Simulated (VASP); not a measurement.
# YbAl2 (Fd-3m) in VASP: single point with PBEsol

Aim: the single point of YbAl2 with PBEsol.

Program: VASP 6.6.1. These are calculated values, not measurements. Logs are shortened: lines on timing, memory, paths and dates and some standing lists are left out, and cuts for length are marked.

**1. Starting point**

It takes space group Fd-3m (No. 227, cubic). Conventional cell: a = 7.973 Å, b = 7.973 Å, c = 7.973 Å, α = 90.00°, β = 90.00°, γ = 90.00°. Around Yb (site symmetry -43m) lie 12 Al at 3.31 Å and 4 Yb at 3.45 Å. Al (site symmetry -3m) is surrounded by 6 Al at 2.82 Å.

The cell is a database's computed one.

**2. Single point, PBEsol**

Input file INCAR:

```
SYSTEM = YbAl2
PREC = Accurate ; ENCUT = 520
EDIFF = 1E-6 ; ISMEAR = 0
SIGMA = 0.05 ; LREAL = .False.
LASPH = .True. ; NELM = 100
ALGO = Normal ; ISIF = 2
LWAVE = .False. ; LCHARG = .True.
GGA = PS ; LELF = .True.
LVHAR = .True. ; NBANDS = 39
```

Input file KPOINTS:

```
regular mesh
0
Gamma
  6 6 6
  0 0 0
```

Input file POSCAR:

```
YbAl2
1.0
    0.0000000000      3.9865260000      3.9865260000
    3.9865260000      0.0000000000      3.9865260000
    3.9865260000      3.9865260000      0.0000000000
Yb Al
2 4
Direct
    0.2500000000      0.2500000000      0.2500000000
    0.0000000000      0.0000000000      0.0000000000
    0.6250000000      0.1250000000      0.6250000000
    0.6250000000      0.6250000000      0.1250000000
    0.1250000000      0.6250000000      0.6250000000
    0.6250000000      0.6250000000      0.6250000000
```

Potentials or basis: VASP PAW PBE potentials, release 64 (Yb, Al).

Launch:

```bash
cat potpaw_PBE.64/Yb/POTCAR potpaw_PBE.64/Al/POTCAR > POTCAR
mpirun -np 1 vasp_std > vasp.out
```

OUTCAR:

```text
SYSTEM = YbAl2
   PREC = Accurate
   ENCUT = 520
   EDIFF = 1E-6
   ISMEAR = 0
   LREAL = .False.
   LASPH = .True.
   NELM = 100
   ISIF = 2
   GGA = PS

 ion  position               nearest neighbor table
   1  0.250  0.250  0.250-   3 3.31   5 3.31   3 3.31   5 3.31   6 3.31   4 3.31   5 3.31   6 3.31
                             3 3.31   4 3.31   6 3.31   4 3.31   2 3.45   2 3.45   2 3.45   2 3.45
   2  0.000  0.000  0.000-   3 3.31   4 3.31   6 3.31   4 3.31   5 3.31   6 3.31   3 3.31   5 3.31
                             6 3.31   3 3.31   5 3.31   4 3.31   1 3.45   1 3.45   1 3.45   1 3.45
   3  0.625  0.125  0.625-   6 2.82   4 2.82   4 2.82   5 2.82   6 2.82   5 2.82   1 3.31   1 3.31
                             2 3.31   1 3.31   2 3.31   2 3.31
   4  0.625  0.625  0.125-   6 2.82   3 2.82   5 2.82   6 2.82   3 2.82   5 2.82   2 3.31   1 3.31
                             2 3.31   1 3.31   1 3.31   2 3.31
   5  0.125  0.625  0.625-   6 2.82   4 2.82   3 2.82   3 2.82   4 2.82   6 2.82   1 3.31   2 3.31
                             1 3.31   2 3.31   1 3.31   2 3.31
   6  0.625  0.625  0.625-   3 2.82   4 2.82   5 2.82   4 2.82   3 2.82   5 2.82   2 3.31   1 3.31
                             2 3.31   1 3.31   2 3.31   1 3.31

  LATTYP: Found a face centered cubic cell.
 ALAT       =     7.9730520000

  Lattice vectors:

 A1 = (   0.0000000000,   3.9865260000,   3.9865260000)
 A2 = (   3.9865260000,   0.0000000000,   3.9865260000)
 A3 = (   3.9865260000,   3.9865260000,   0.0000000000)

Analysis of symmetry for initial positions (statically):
=====================================================================
 Subroutine PRICEL returns:
 Original cell was already a primitive cell.

 Routine SETGRP: Setting up the symmetry group for a
 face centered cubic supercell.

 Subroutine GETGRP returns: Found 48 space group operations
 (whereof 24 operations were pure point group operations)
 out of a pool of 48 trial point group operations.

The static configuration has the point symmetry T_d .
 The point group associated with its full space group is O_h .

Analysis of symmetry for dynamics (positions and initial velocities):
=====================================================================
 Subroutine PRICEL returns:
 Original cell was already a primitive cell.

 Routine SETGRP: Setting up the symmetry group for a
 face centered cubic supercell.

 Subroutine GETGRP returns: Found 48 space group operations
 (whereof 24 operations were pure point group operations)
 out of a pool of 48 trial point group operations.

The dynamic configuration has the point symmetry T_d .
 The point group associated with its full space group is O_h .

 Subroutine INISYM returns: Found 48 space group operations
 (whereof 24 operations are pure point group operations),
 and found     1 'primitive' translations

----------------------------------------------------------------------------------------

                                     Primitive cell

  volume of cell :     126.7108

  direct lattice vectors                    reciprocal lattice vectors
     0.000000000  3.986526000  3.986526000    -0.125422486  0.125422486  0.125422486
     3.986526000  0.000000000  3.986526000     0.125422486 -0.125422486  0.125422486
     3.986526000  3.986526000  0.000000000     0.125422486  0.125422486 -0.125422486

  length of vectors
     5.637799136  5.637799136  5.637799136     0.217238118  0.217238118  0.217238118

  position of ions in fractional coordinates (direct lattice)
     0.250000000  0.250000000  0.250000000
     0.000000000  0.000000000  0.000000000
     0.625000000  0.125000000  0.625000000
     0.625000000  0.625000000  0.125000000
     0.125000000  0.625000000  0.625000000
     0.625000000  0.625000000  0.625000000

  ion indices of the primitive-cell ions
   primitive index   ion index
                 1           1
                 2           2
                 3           3
                 4           4
                 5           5
                 6           6

----------------------------------------------------------------------------------------

 KPOINTS: regular mesh

Automatic generation of k-mesh.
 Grid dimensions read from file:
 generate k-points for:    6    6    6

 Generating k-lattice:

  Cartesian coordinates                     Fractional coordinates (reciprocal lattice)
    -0.020903748  0.020903748  0.020903748     0.166666667  0.000000000  0.000000000
     0.020903748 -0.020903748  0.020903748     0.000000000  0.166666667  0.000000000
     0.020903748  0.020903748 -0.020903748     0.000000000  0.000000000  0.166666667

  Length of vectors
     0.036206353  0.036206353  0.036206353

  Shift w.r.t. Gamma in fractional coordinates (k-lattice)
     0.000000000  0.000000000  0.000000000

 Subroutine IBZKPT returns following result:
 ===========================================

 Found     16 irreducible k-points:

 Following reciprocal coordinates:
            Coordinates               Weight
  0.000000  0.000000  0.000000      1.000000
  0.166667  0.000000  0.000000      8.000000
  0.333333  0.000000  0.000000      8.000000
  0.500000  0.000000  0.000000      4.000000
  0.166667  0.166667  0.000000      6.000000
  0.333333  0.166667  0.000000     24.000000
[... 8 lines left out ...]
 -0.333333  0.333333  0.166667     24.000000
 -0.333333  0.500000  0.166667     12.000000
   k-points           NKPTS =     16   k-points in BZ     NKDIM =     16   number of bands    NBANDS=     39
   number of dos      NEDOS =    301   number of ions     NIONS =      6
   total plane-waves  NPLWV =  74088
   dimension x,y,z NGX =    42 NGY =   42 NGZ =   42
   dimension x,y,z NGXF=    84 NGYF=   84 NGZF=   84
   ions per type =               2   4
   NGX,Y,Z   is equivalent  to a cutoff of  12.38, 12.38, 12.38 a.u.
   NGXF,Y,Z  is equivalent  to a cutoff of  24.77, 24.77, 24.77 a.u.
 SYSTEM =  YbAl2
   PREC   = accura    normal or accurate (medium, high low for compatibility)
   ISTART =      0    job   : 0-new  1-cont  2-samecut
   ICHARG =      2    charge: 1-file 2-atom 10-const
   ISPIN  =      1    spin polarized calculation?
   LNONCOLLINEAR =      F non collinear calculations
   LSORBIT =      F    spin-orbit coupling
   LASPH  =      T    aspherical Exc in radial PAW
   ENCUT  =  520.0 eV  38.22 Ry    6.18 a.u.  10.48 10.48 10.48*2*pi/ulx,y,z
   NELM   =    100;   NELMIN=  2; NELMDL= -5     # of ELM steps
   EDIFF  = 0.1E-05   stopping-criterion for ELM
   LREAL  =      F    real-space projection
   EDIFFG = 0.1E-04   stopping-criterion for IOM
   NSW    =      0    number of steps for IOM
   IBRION =     -1    ionic relax: 0-MD 1-quasi-New 2-CG
   NFREE  =      0    steps in history (QN), initial steepest desc. (CG)
   ISIF   =      2    stress and relaxation
   ISYM   =      2    0-nonsym 1-usesym 2-fastsym
   POTIM  = 0.5000    time-step for ionic-motion
   TEBEG  =    0.0;   TEEND  =   0.0 temperature during run
   PSTRESS=    0.0 pullay stress
   NELECT =      60.0000    total number of electrons
   NUPDOWN=      -1.0000    fix difference up-down
   EMIN   =  10.00;   EMAX   =-10.00  energy-range for DOS
   EFERMI =   0.00;   METHOD = LEGACY
   ISMEAR =     0;   SIGMA  =   0.05  broadening in eV -4-tet -1-fermi 0-gaus
   EFERMI_NEDOS =   21; number of points for ismear=-14 and -15
   IALGO  =     38    algorithm
   IMIX   =      4    mixing-type and parameters
     AMIX     =   0.40;   BMIX     =  1.00
     AMIX_MAG =   1.60;   BMIX_MAG =  1.00
  volume/ion in A,a.u.               =      21.12       142.51
  Fermi-wavevector in a.u.,A,eV,Ry     =   1.276010  2.411309 22.153017  1.628201
  Thomas-Fermi vector in A             =   2.408690
   LORBIT       =      0    0 simple, 1 ext, 2 COOP (PROOUT), +10 PAW based schemes
   GGA     = PS    functional components
   LHFCALC =     F    Hartree Fock is set to
   AEXX    =    0.0000 exact exchange contribution
   IVDW    =     0    specifies the selected vdW correction
   LEPSILON=     F    determine dielectric tensor
   LRPA    =     F    only Hartree local field effects (RPA)
 non-spin polarized calculation
 Gauss-broadening in eV      SIGMA  =   0.05
  energy-cutoff  :      520.00
  volume of cell :      126.71
 maximum number of plane-waves:      3479
 NGX is ok and might be reduce to    42
   NGX = 21   NGY = 21   NGZ = 21

 number of electron      59.9999975 magnetization

 Free energy of the ion-electron system (eV)
  ---------------------------------------------------
  ext. energy  EPLUGINS =         0.00000000
  ---------------------------------------------------
  free energy    TOTEN  =       -26.69580395 eV

  energy without entropy =      -26.68310266  energy(sigma->0) =      -26.68945330

 E-fermi :   4.7912     XC(G=0): -10.3374

 val. band max:        4.7756773985   @ k =   0.5000   0.3333   0.0000
 cond. band min:       4.8345150127   @ k =   0.3333   0.1667   0.0000
 fundamental gap:      0.0588376143
 Fermi energy:         4.7912049766

 k-point     1 :       0.0000    0.0000    0.0000
  band No.  band energies     occupation
      1     -46.6594      2.00000
      2     -46.6303      2.00000
      3     -19.0472      2.00000
      4     -19.0472      2.00000
      5     -19.0472      2.00000
      6     -18.8658      2.00000
[... 31 lines left out ...]
     38       9.7990      0.00000
     39       9.8257      0.00000

 k-point     2 :       0.1667    0.0000    0.0000
  band No.  band energies     occupation
      1     -46.6579      2.00000
      2     -46.6317      2.00000
      3     -19.0532      2.00000
      4     -19.0532      2.00000
      5     -19.0477      2.00000
      6     -18.8674      2.00000
[... 577 lines left out ...]
     38       8.8630      0.00000
     39       9.2283      0.00000

 k-point    16 :      -0.3333    0.5000    0.1667
  band No.  band energies     occupation
      1     -46.6448      2.00000
      2     -46.6448      2.00000
      3     -19.0926      2.00000
      4     -19.0926      2.00000
      5     -18.9599      2.00000
      6     -18.9599      2.00000
[... 31 lines left out ...]
     38       8.2451      0.00000
     39       9.2647      0.00000

------------------------ aborting loop because EDIFF is reached ----------------------------------------

  FORCE on cell =-STRESS in cart. coord.  units (eV):
  Direction    XX          YY          ZZ          XY          YZ          ZX
  --------------------------------------------------------------------------------------
  -------------------------------------------------------------------------------------
  Total       -3.5122315     -3.5122315     -3.5122315     -0.0000000     -0.0000000     -0.0000000
  in kB      -44.4099128    -44.4099128    -44.4099128     -0.0000000     -0.0000000     -0.0000000
  external PRESSURE =     -44.4099128 kB  Pullay stress =       0.0000000 kB

 VOLUME and BASIS-vectors are now :
 -----------------------------------------------------------------------------
  energy-cutoff  :      520.00
  volume of cell :      126.71
      direct lattice vectors                 reciprocal lattice vectors
     0.000000000  3.986526000  3.986526000    -0.125422486  0.125422486  0.125422486
     3.986526000  0.000000000  3.986526000     0.125422486 -0.125422486  0.125422486
     3.986526000  3.986526000  0.000000000     0.125422486  0.125422486 -0.125422486

 POSITION                                       TOTAL-FORCE (eV/Angst)
 -----------------------------------------------------------------------------------
      1.99326      1.99326      1.99326         0.000000      0.000000      0.000000
      0.00000      0.00000      0.00000        -0.000000     -0.000000     -0.000000
      2.98989      4.98316      2.98989         0.000000     -0.000000      0.000000
      2.98989      2.98989      4.98316         0.000000     -0.000000      0.000000
      4.98316      2.98989      2.98989         0.000000     -0.000000      0.000000
      4.98316      4.98316      4.98316         0.000000     -0.000000      0.000000
 -----------------------------------------------------------------------------------
    total drift:                               -0.000000     -0.000000      0.000000

  FREE ENERGIE OF THE ION-ELECTRON SYSTEM (eV)
  ---------------------------------------------------
  free  energy   TOTEN  =       -26.6958039497 eV

  energy  without entropy=      -26.6831026588  energy(sigma->0) =      -26.68945330
```

Run time: 4.8 min. Hardware: 1 thread of Intel Xeon Platinum 8259CL at 2.50GHz (Skylake/Cascade Lake), shared host; peak memory 0.29 GiB.

What came out:

| Item | Value |
| --- | --- |
| Free energy | -26.6958 eV |
| Pressure | -4.4 GPa |
| Band gap on the k mesh | none (metal or under the smearing width) |

Levels at points of the mesh, in eV from the Fermi level:
| k point | band 28 | band 29 | band 30 | band 31 | band 32 | band 33 |
| --- | --- | --- | --- | --- | --- | --- |
| (0.00, 0.00, 0.00) | -0.35 | -0.33 | -0.33 | -0.33 | -0.30 | 0.28 |
| (0.50, 0.00, 0.00) | -0.29 | -0.29 | -0.02 | 0.41 | 0.41 | 2.11 |
| (0.50, 0.50, 0.00) | -0.33 | 0.77 | 0.77 | 1.29 | 1.29 | 1.46 |

Caveat: the PAW data sets were made with another functional, which shifts forces and pressure a little; without U or exact exchange the f levels are misplaced, which can shift volumes.
